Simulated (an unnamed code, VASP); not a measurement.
## Cross-check of Si36N47 (V_N2) between VASP and the unnamed code

One calculation is typed for both programs; each brings its own data sets. How far apart do they land? The cell is taken from a series of runs on this material, whose earlier steps may have relaxed, scaled, displaced or heated it; both programs get it as it stands.

Program: the unnamed code. Level of theory: plane waves, with VASP 6.6.1 beside it; PBEsol. Results are calculated unless marked as measured.

## (1) The starting structure

The cell holds 83 atoms: 36 Si and 47 N. Its edges and angles: a = 7.624 Å, b = 13.206 Å, c = 8.731 Å, α = 90.0°, β = 90.0°, γ = 90.0°. It derives from Si3N4 (Si3N4 (P6_3/m)). Nearest the centre at fractional (0.680, 0.650, 0.583): Si16 at 1.73 Å, Si28 at 1.73 Å, Si19 at 1.81 Å, N54 at 2.75 Å, N80 at 2.77 Å, N64 at 2.78 Å, N75 at 2.78 Å, N60 at 2.78 Å.

As a file:

```xyz
83
Lattice="7.6245 0.0000 0.0000 0.0000 13.2059 0.0000 0.0000 0.0000 8.7308" Properties=species:S:1:pos:R:3 pbc="T T T"
Si    2.4447   12.0552    2.1814
Si    6.2169    5.4675    2.1828
Si    2.2046    1.5276    0.7272
Si    6.0527    8.1488    0.7291
Si    0.2410   10.5231    0.7292
Si    4.0204    3.9251    0.7261
Si    3.6132    9.2857    2.1756
Si    7.3973    2.6860    2.1839
Si    1.5892    5.0678    2.1825
Si    5.4263   11.6662    2.1818
Si    1.3994    7.7499    0.7274
Si    5.2012    1.1431    0.7271
Si    2.4551   12.0612    5.0935
Si    6.2265    5.4428    5.0911
Si    2.2088    1.5256    3.6372
Si    6.0451    8.1488    3.6583
Si    0.2465   10.5319    3.6386
Si    4.0219    3.9178    3.6352
Si    3.5266    9.3248    5.0897
Si    7.3993    2.6739    5.0936
Si    1.5937    5.0553    5.0920
Si    5.4506   11.6887    5.0938
Si    1.3889    7.7262    3.6426
Si    5.1968    1.1467    3.6356
Si    2.4479   12.0539    8.0054
Si    6.2152    5.4681    8.0024
Si    2.2063    1.5239    6.5509
Si    6.0506    8.1490    6.5283
Si    0.2468   10.5308    6.5480
Si    4.0210    3.9201    6.5489
Si    3.6146    9.2863    8.0082
Si    7.3969    2.6854    8.0024
Si    1.5901    5.0689    8.0018
Si    5.4277   11.6664    8.0029
Si    1.3898    7.7272    6.5411
Si    5.1977    1.1456    6.5523
N     7.6032    4.4152    2.1920
N     3.8236   11.0035    2.1864
N     0.0253    8.8037    0.7316
N     3.8128    2.1967    0.7234
N     1.0524   11.0151    2.1848
N     4.8259    4.4267    2.1813
N     2.4129   13.0077    0.7274
N     6.2005    6.4171    0.7267
N     2.4174    4.6039    0.7274
N     6.2669   11.2166    0.7277
N     1.3704    1.9862    2.1829
N     5.2133    8.6085    2.1976
N     2.8107    8.7681    0.7262
N     6.5896    2.1913    0.7282
N     1.4098    6.7970    2.1830
N     5.2319    0.1921    2.1839
N     7.6105    4.4000    5.0930
N     3.8574   10.9969    5.0920
N     0.0182    8.8061    3.6590
N     3.8120    2.1944    3.6341
N     1.0735   11.0069    5.0930
N     4.8277    4.4143    5.0920
N     2.4229   13.0050    3.6383
N     6.1768    6.4208    3.6560
N     2.4217    4.5993    3.6359
N     6.2649   11.2031    3.6434
N     1.3734    1.9807    5.0933
N     2.8216    8.7445    3.6420
N     6.5913    2.1835    3.6380
N     1.4110    6.7826    5.0922
N     5.2269    0.1999    5.0941
N     7.6028    4.4165    7.9930
N     3.8254   11.0023    7.9988
N     0.0212    8.8059    6.5266
N     3.8107    2.1945    6.5553
N     1.0551   11.0111    8.0030
N     4.8243    4.4297    8.0016
N     2.4227   13.0041    6.5485
N     6.1782    6.4208    6.5267
N     2.4210    4.6002    6.5495
N     6.2678   11.2052    6.5439
N     1.3685    1.9865    8.0028
N     5.2143    8.6050    7.9889
N     2.8247    8.7454    6.5388
N     6.5899    2.1847    6.5492
N     1.4126    6.7987    8.0016
N     5.2308    0.1914    8.0038
```

## (2) the unnamed code: single point, PBEsol

The unnamed code runs on its PAW soft_1 files.

A single point takes one fixed geometry, so differences don't come from the geometry; what else differs is listed under the comparison.

The input, input.yaml:

```yaml
crystal:
  checkpoint: "../qp3_M2.relax.run"
  host: checkpoint
basis:
  ecutwfc: 420
  xc_grid: 2
hamiltonian:
  xc: pbesol
  pseudopotentials: { kind: paw, paw: { folder: soft_1 }, xc_functional: pbe }
kpoints:
  mp_grid: { grid: [2, 2, 2], shift: [0.5, 0.5, 0.5] }
scf:
  occupations: { method: fermi_dirac, width: 0.01 }
  max_iter: 60
output:
  forces: true
  eigenvalues: true
  charged_corrections: { defect_position: [0.679812, 0.650196, 0.583333] }
checkpoint:
  read: "../qp3_M2.relax.run"
  write: "../qp3_M2.point_neutral.run"
  compress: false
  write_wavefunctions: false
  write_every: 100000
magnetization:
  spin_polarized: true
  initial_magnetization: 1
  spin_locking: { lock_magnetization: hard }
```

Launch:

```sh
$ dft run input.yaml --threads 4 --pin off --max-ram 7536MiB --backend cpu --events-out ev --progress --plain --runs-dir out
```

Numbers of over 12 decimals in the logs are rounded to 6 here.

The program printed:

```text
checkpoint.read: neither the saved density nor the saved orbitals are used: the state is of another total charge, and does not settle where this run's electrons and spins go. The run starts from its atoms. Which states do: the manual's quickstart, A charge series.
crystal.checkpoint: the structure is that of <dir>, a `relax` run, at its step 9: its result, under pbesol at a charge of 3 e; 83 atoms read, 0 with a starting moment; this deck's charge is 0 e; no density is read with it (checkpoint.read); crystal.structure_sha256 for this input is
Engine: dft, aarch64-unknown-linux-gnu
Pseudopotentials: kind: paw
Pseudopotential: Si, paw, valence charge 4, recommended cutoff 420 eV (normal), soft_1/Si.paw
Pseudopotential: N, paw, valence charge 5, recommended cutoff 420 eV (normal), soft_1/N.paw
Functional definition: PBEsol
  exchange = pbesol_x
  correlation = pbesol_c
Crystal: 83 atoms, lattice volume = 879.085 Å³
Basis set: ecut = 420 eV, 17253 PW (Γ), exchange–correlation on 108×180×120 points (8 copies of the dense FFT grid, shifted against one another)
Bands: 273, of which v1, the nominal top of the filled ones, is band 190 counted from 1 (189 counted from 0)
Symmetry: 1 space group operations
Space group: P1 (ITA 1), of the structure as read, at distance tolerance 9.6e-5 Å
Magnetic group: BNS 1.1 (UNI 1), of the structure as read, at distance tolerance 9.6e-5 Å
k-points: 4 of 8 (time reversal used)
Non-local potential: Si, projectors of the file, l = 0: 2, l = 1: 2, l = 2: 1
Non-local potential: N, projectors of the file, l = 0: 2, l = 1: 2, l = 2: 1
PAW form: soft (Blöchl's): semilocal exchange-correlation on the pseudo side does not see the compensation charge
PAW frozen core: Si, regenerated for the run's functional, and the local potential with it (the file was generated under x = pbe(κ = 0.804, μ = 0.219515), c = pbe(β = 0.066725))
PAW frozen core: N, regenerated for the run's functional, and the local potential with it (the file was generated under x = pbe(κ = 0.804, μ = 0.219515), c = pbe(β = 0.066725))
PAW one-centre angular grid: Si, 110 points (default); XC on 64 Gauss nodes
PAW one-centre angular grid: N, 110 points (default); XC on 64 Gauss nodes
Initial density: superposition of atomic densities (chi_scale 0.1, normalization cell, long waves kept (reshape's long-wave potential 0.20 eV rms))
Starting moments: Σ|m| = 1 μB on 83 of 83 sites
Initial wavefunctions: pseudopotential atomic-orbital guess
Functional: x = pbesol(κ = 0.804, μ = 0.123457), c = pbesol(β = 0.046)
SCF iter   1: F=—  HF=-40319.823951 eV  |F-HF|=—  |Δ(HF+E_count)|=         —  Δρ=7.31e-2 (↑7.25e-2 ↓7.31e-2)  dr2=1.96e2  dr2_m=6.90e-2  M=1.000 μB ∫|m|=1.019 μB  β_m=0.30  ethr=3.10e-3  ⟨swp⟩=6.0  Hψ=9706  notcnv=0  defer=324
preconditioner: auto → Resta (q_TF=auto, 2.371 Å⁻¹)  ε∞=3.6  [insulator: Δε(μ)=0.027 eV  Ē_g=15.194 eV  σ=0.010 eV  W_gap=0.59  n_scr=198 (ndim 8)  ℏωp=24.4 eV  f_vac=0.009  D(μ)=24.76/eV (n_scr^D=174)  ε∞_Penn≈3.6]
spin=Collinear: Resta preconditioning applied to the charge; magnetization (m = ρ↑ − ρ↓) channel mixes plain (no charge-response kernel on spin).
SCF iter   2: F=—  HF=-40272.508594 eV  |F-HF|=—  |Δ(HF+E_count)|=    4.73e1  Δρ=3.72e-2 (↑3.68e-2 ↓3.72e-2)  dr2=4.91e1  dr2_m=3.43e-2  M=1.000 μB ∫|m|=1.012 μB  β_m=0.44  ethr=3.10e-3  ⟨swp⟩=3.0  Hψ=4120  notcnv=0  defer=612
preconditioner: auto → Kerker (q_TF=auto, 2.371 Å⁻¹)  [metal: Δε(μ)=0.016 eV  Ē_g=14.576 eV  σ=0.010 eV  W_gap=0.37  n_scr=198 (ndim 8)  ℏωp=24.4 eV  f_vac=0.010  D(μ)=29.75/eV (n_scr^D=214)]
spin=Collinear: Kerker preconditioning applied to the charge; magnetization (m = ρ↑ − ρ↓) channel mixes plain (no charge-response kernel on spin).
SCF iter   3: F=—  HF=-40258.904508 eV  |F-HF|=—  |Δ(HF+E_count)|=    1.36e1  Δρ=1.45e-2 (↑1.45e-2 ↓1.45e-2)  dr2=4.10e0  dr2_m=6.28e-3  M=1.000 μB ∫|m|=1.047 μB  β_m=0.72  ethr=3.10e-3  ⟨swp⟩=3.2  Hψ=3567  notcnv=0  defer=624
SCF iter   4: F=—  HF=-40258.198325 eV  |F-HF|=—  |Δ(HF+E_count)|=   7.06e-1  Δρ=1.80e-3 (↑1.80e-3 ↓1.71e-3)  dr2=2.62e-1  dr2_m=9.71e-4  M=1.000 μB ∫|m|=1.045 μB  β_m=0.86  ethr=1.08e-3  ⟨swp⟩=2.0  Hψ=2552  notcnv=0  defer=624
preconditioner: auto → Resta (q_TF=auto, 2.371 Å⁻¹)  ε∞=4.0  [insulator: Δε(μ)=0.026 eV  Ē_g=14.077 eV  σ=0.010 eV  W_gap=0.56  n_scr=198 (ndim 8)  ℏωp=24.4 eV  f_vac=0.021  D(μ)=18.24/eV (n_scr^D=116)  ε∞_Penn≈4.0]
spin=Collinear: Resta preconditioning applied to the charge; magnetization (m = ρ↑ − ρ↓) channel mixes plain (no charge-response kernel on spin).
SCF iter   5: F=—  HF=-40258.202921 eV  |F-HF|=—  |Δ(HF+E_count)|=   4.60e-3  Δρ=1.82e-3 (↑1.82e-3 ↓7.62e-4)  dr2=7.91e-2  dr2_m=5.22e-3  M=1.000 μB ∫|m|=1.027 μB  β_m=0.93  ethr=6.92e-5  ⟨swp⟩=6.2  Hψ=2781  notcnv=0  defer=624
[...]
k-point 1 ↑: bands = [... 186 lower, 7.6580, 7.7080, 7.8375, 10.9993, 11.0520, 12.5215, 12.6680, 12.7646, ... 79 higher]
  k-point 2 ↑: bands = [... 186 lower, 7.6791, 7.7261, 7.8299, 10.9994, 11.0201, 12.5221, 12.6505, 12.7785, ... 79 higher]
  k-point 3 ↓: bands = [... 186 lower, 7.6899, 7.7876, 8.0077, 11.3323, 11.6188, 12.5753, 12.6936, 12.7986, ... 79 higher]
```

The job ended after 3.9 min (4 threads of Arm Neoverse V1, shared host; peak memory 4.8 GiB).

## (3) VASP: single point, PBEsol

The same cell, functional, mesh and smearing now go to VASP, with its own data sets.

Lines of VASP's logs that name or quote its potential files are left out.

The input, INCAR:

```
SYSTEM = Si36N47
PREC = Accurate
ENCUT = 520
EDIFF = 1E-06
NELM = 200
ISMEAR = -1
SIGMA = 0.01
LREAL = Auto
ALGO = Normal
GGA = PS
NBANDS = 248
ISPIN = 2
MAGMOM = 0 0 0 0.01 0 0 0 0 0 0 0 0 0 0 0 0.04 0 0 0.03 0 0 0 0 0 0 0 0 0.07 0 0 0 0 0 0 0 0 0 -0 -0 0 0 0 0 0 0 -0 0 0.02 -0 0 0 0 0 0.01 0.01 -0 -0 -0 0 0 0 0 -0 0.02 0 -0 -0 0 0 0.02 -0 0 0 0 0.01 0 0 0 0.02 0.01 0 0 0
LORBIT = 11
LWAVE = .FALSE.
LCHARG = .FALSE.
ISIF = 2
ISYM = 0
NUPDOWN = 1
LASPH = .TRUE.
GGA_COMPAT = .FALSE.
KPAR = 4
```

The input, POSCAR:

```
Si36N47
1.0
    7.6244572548      0.0000000000      0.0000000000
    0.0000000000     13.2059473454      0.0000000000
    0.0000000000      0.0000000000      8.7307673276
Si N
36 47
Direct
    0.3206374365      0.9128581251      0.2498549040
    0.8153944935      0.4140212567      0.2500077056
    0.2891426284      0.1156750391      0.0832936010
    0.7938500512      0.6170523498      0.0835062159
    0.0316105456      0.7968427889      0.0835156975
    0.5273069694      0.2972190158      0.0831623920
    0.4738917031      0.7031418054      0.2491891248
    0.9702105054      0.2033956573      0.2501422861
    0.2084303490      0.3837548159      0.2499807087
    0.7117016146      0.8834017207      0.2498928563
    0.1835429623      0.5868507708      0.0833123075
    0.6821681930      0.0865595367      0.0832775432
    0.3220020082      0.9133182170      0.5833953186
    0.8166481221      0.4121462650      0.5831162111
    0.2897038259      0.1155255051      0.4165979377
    0.7928609834      0.6170590205      0.4190105152
    0.0323295149      0.7975147116      0.4167565808
    0.5274956870      0.2966719789      0.4163635571
    0.4625405148      0.7061094691      0.5829644483
    0.9704679610      0.2024740922      0.5834080465
    0.2090210907      0.3828047585      0.5832264089
    0.7148855048      0.8851061196      0.5834277872
    0.1821670123      0.5850566283      0.4172112469
    0.6815986490      0.0868302490      0.4164095957
    0.3210533573      0.9127649875      0.9169129437
    0.8151701269      0.4140661295      0.9165796069
    0.2893657779      0.1153959407      0.7503210791
    0.7935829481      0.6170668883      0.7477397100
    0.0323710358      0.7974302727      0.7499869744
    0.5273864535      0.2968458712      0.7500892276
    0.4740742536      0.7031873116      0.9172445248
    0.9701564692      0.2033474922      0.9165721159
    0.2085482409      0.3838363982      0.9165037565
    0.7118834968      0.8834218311      0.9166296977
    0.1822760571      0.5851293511      0.7492017202
    0.6817108424      0.0867453697      0.7504789133
    0.9972142892      0.3343340692      0.2510697674
    0.5014917010      0.8332225049      0.2504191577
    0.0033177208      0.6666503396      0.0837961635
    0.5000691043      0.1663397233      0.0828528796
    0.1380352425      0.8340996785      0.2502361131
    0.6329513443      0.3352023858      0.2498459622
    0.3164711381      0.9849917869      0.0833143413
    0.8132392980      0.4859243278      0.0832394354
    0.3170600773      0.3486253431      0.0833094955
    0.8219498631      0.8493595535      0.0833541396
    0.1797316559      0.1504036869      0.2500204550
    0.6837627158      0.6518652541      0.2517021693
    0.3686486627      0.6639528127      0.0831736438
    0.8642691737      0.1659338121      0.0834095063
    0.1849053762      0.5146888700      0.2500336336
    0.6861990758      0.0145497089      0.2501392590
    0.9981741596      0.3331844595      0.5833446793
    0.5059212150      0.8327240197      0.5832269147
    0.0023924775      0.6668317065      0.4190958366
    0.4999661586      0.1661643870      0.4162356937
    0.1407993180      0.8334770072      0.5833341870
    0.6331835808      0.3342643207      0.5832297456
    0.3177746978      0.9847820793      0.4167271429
    0.8101245472      0.4862061916      0.4187530871
    0.3176208940      0.3482713039      0.4164508206
    0.8216890245      0.8483365107      0.4173046290
    0.1801305732      0.1499852620      0.5833691211
    0.3700673217      0.6621635754      0.4171405736
    0.8645001906      0.1653421557      0.4166868305
    0.1850596043      0.5136028182      0.5832473446
    0.6855497756      0.0151391580      0.5834602024
    0.9971536894      0.3344346098      0.9154962439
    0.5017227493      0.8331348917      0.9161601635
    0.0027791753      0.6668143443      0.7475352310
    0.4998043642      0.1661745085      0.7508304384
    0.1383853151      0.8337981235      0.9166459058
    0.6327401495      0.3354345318      0.9164802567
    0.3177565652      0.9847148298      0.7500510768
    0.8103195690      0.4862059860      0.7475528895
    0.3175325012      0.3483407739      0.7501666483
    0.8220705011      0.8485000033      0.7495170099
    0.1794942065      0.1504263212      0.9166178680
    0.6838926851      0.6515986555      0.9150325995
    0.3704751668      0.6622312970      0.7489386831
    0.8643128380      0.1654316182      0.7501288039
    0.1852675640      0.5148189989      0.9164812765
    0.6860501413      0.0144902196      0.9167373032
```

The input, KPOINTS:

```
Points of the shifted mesh
8
Reciprocal
 0.2500000000  0.2500000000  0.2500000000 1
 0.2500000000  0.2500000000  0.7500000000 1
 0.2500000000  0.7500000000  0.2500000000 1
 0.2500000000  0.7500000000  0.7500000000 1
 0.7500000000  0.2500000000  0.2500000000 1
 0.7500000000  0.2500000000  0.7500000000 1
 0.7500000000  0.7500000000  0.2500000000 1
 0.7500000000  0.7500000000  0.7500000000 1
```

PAW data sets: Si and N (PBE family, release 64).

Launch:

```sh
$ mpirun -np 8 vasp_std
```

The program printed:

```text
[banner, memory and clock lines left out]
running    8 mpi-ranks, on    1 nodes
[...]
|                                                                             |
|           W    W    AA    RRRRR   N    N  II  N    N   GGGG   !!!           |
|           W    W   A  A   R    R  NN   N  II  NN   N  G    G  !!!           |
|           W    W  A    A  R    R  N N  N  II  N N  N  G       !!!           |
|           W WW W  AAAAAA  RRRRR   N  N N  II  N  N N  G  GGG   !            |
|           WW  WW  A    A  R   R   N   NN  II  N   NN  G    G                |
|           W    W  A    A  R    R  N    N  II  N    N   GGGG   !!!           |
|                                                                             |
|     For optimal performance we recommend to set                             |
|       NCORE = 2 up to number-of-cores-per-socket                            |
|     NCORE specifies how many cores store one orbital (NPAR=cpu/NCORE).      |
|     This setting can greatly improve the performance of VASP for DFT.       |
[...]
|                                                                             |
|     You enforced a specific xc type in the INCAR file but a different       |
|     [... a line on the potential file left out ...]
|     I HOPE YOU KNOW WHAT YOU ARE DOING!                                     |
|                                                                             |

 LDA part: xc-table for (Slater+PW92), standard interpolation
 POSCAR, INCAR and KPOINTS ok, starting setup
[...]
entering main loop
       N       E                     dE             d eps       ncg     rms          rms(c)
DAV:   1     0.178736997453E+04    0.17874E+04   -0.18712E+05  8008   0.142E+03
DAV:   2    -0.623076199669E+03   -0.24104E+04   -0.23196E+04  9744   0.301E+02
DAV:   3    -0.796559216012E+03   -0.17348E+03   -0.17204E+03  9576   0.831E+01
DAV:   4    -0.800583826621E+03   -0.40246E+01   -0.40028E+01  9944   0.129E+01
[...]
DAV:  30    -0.707518635210E+03    0.87500E-05   -0.54776E-05  9200   0.124E-02    0.243E-02
DAV:  31    -0.707518636000E+03   -0.79041E-06   -0.10670E-05  9640   0.584E-03    0.124E-02
DAV:  32    -0.707518636183E+03   -0.18323E-06   -0.89997E-06  8272   0.494E-03
   1 F= -.70751864E+03 E0= -.70751461E+03  d E =-.805932E-02  mag=     0.9999
```

From OUTCAR (step 3):

```text
  FREE ENERGIE OF THE ION-ELECTRON SYSTEM (eV)
  ---------------------------------------------------
  free  energy   TOTEN  =      -707.5186361833 eV

  energy  without entropy=     -707.5105768632  energy(sigma->0) =     -707.51460652

 magnetization (x)
# of ion       s       p       d       tot
------------------------------------------
    1        0.000   0.000   0.000   0.000
    2        0.001   0.001   0.000   0.002
    3        0.000   0.000   0.000   0.000
    4        0.008   0.011   0.000   0.019
    5        0.000   0.000   0.000   0.000
    6        0.000   0.000   0.000   0.000
    7        0.001   0.000   0.000   0.001
    8        0.000   0.000   0.000   0.000
    9        0.000   0.000   0.000   0.001
   10        0.000   0.000   0.000   0.000
   11        0.000   0.000   0.000   0.000
   12        0.000   0.000   0.000   0.000
   13        0.002   0.002   0.000   0.004
[...]
--------------------------------------------------
tot          0.172   0.305   0.000   0.477
```

The run ends at a pressure of 0.49 GPa, with forces up to 2.2 eV/Å.

## (4) Comparison

Known differences besides the potentials themselves: VASP starts from the moments at which the unnamed code ended; the cutoff is 420 eV in the unnamed code and 520 eV in VASP (PREC = Accurate, projectors in real space); the unnamed code makes its cores anew for this functional, VASP keeps those of its PBE data sets; site moments are counted in spheres of each program's own size. Total energies have different zeros and are not compared.

The two programs side by side:

| quantity | unnamed code | VASP | difference |
| --- | --- | --- | --- |
| total moment, fixed by the input (μB) | 1.00 | 1.00 | 0.00 |
| moment on Si28 (μB) | 0.07 | 0.16 | -0.09 |
| moment on Si16 (μB) | 0.04 | 0.09 | -0.05 |
| moment on Si19 (μB) | 0.03 | 0.06 | -0.03 |

Forces on 7 of the 83 atoms, those with the largest forces and the largest differences (eV/Å; atoms numbered as in POSCAR):

| atom | unnamed code x, y, z | VASP x, y, z |
| --- | --- | --- |
| Si16 | -1.558, 0.957, 1.080 | -1.588, 0.969, 1.067 |
| Si19 | 1.999, -0.709, -0.585 | 2.014, -0.725, -0.588 |
| Si28 | -1.031, 0.501, -0.932 | -1.052, 0.511, -0.919 |
| N48 | 0.161, -0.143, -1.156 | 0.157, -0.142, -1.171 |
| N64 | -1.025, -0.160, -0.465 | -1.031, -0.165, -0.474 |
| N70 | 1.040, 0.255, 0.400 | 1.047, 0.255, 0.396 |
| N79 | 0.038, -0.026, 1.098 | 0.036, -0.026, 1.109 |

The forces differ by 4.4 meV/Å r.m.s., which is 1.3 % of the r.m.s. force of 0.335 eV/Å (both taken over all components). The total moments and the pattern agree; the site moments differ because the programs count them in spheres of different size.

## (5) Outcome

| Item | Value |
| --- | --- |
| r.m.s. force difference (single point, PBEsol) | 1.3 % of the r.m.s. force |

In words: The r.m.s. force difference is 1.3 % of the r.m.s. force (single point, PBEsol), within the 3 % picked in this series as the mark of a large difference. VASP runs on this material, other cells and data sets included, that failed, so that no pair exists: single point, PBEsol (timeout). How closely two codes agree says nothing of how well the functional describes the real material.

[Lines on the potential files, build, host, timing and source positions are cut from VASP's logs without a mark.]

[Logs are printed without paths, hosts, clocks, repeated set-up lines and the standing remarks that a program may print on its own settings, such as how far it seeks lower states.]

[Hosts, paths, dates, database ids (printed as entryN), source tags and the programs' standing remarks are cut or masked in the printed files.]

[VASP runs that did not converge can be left out without a line of their own.]
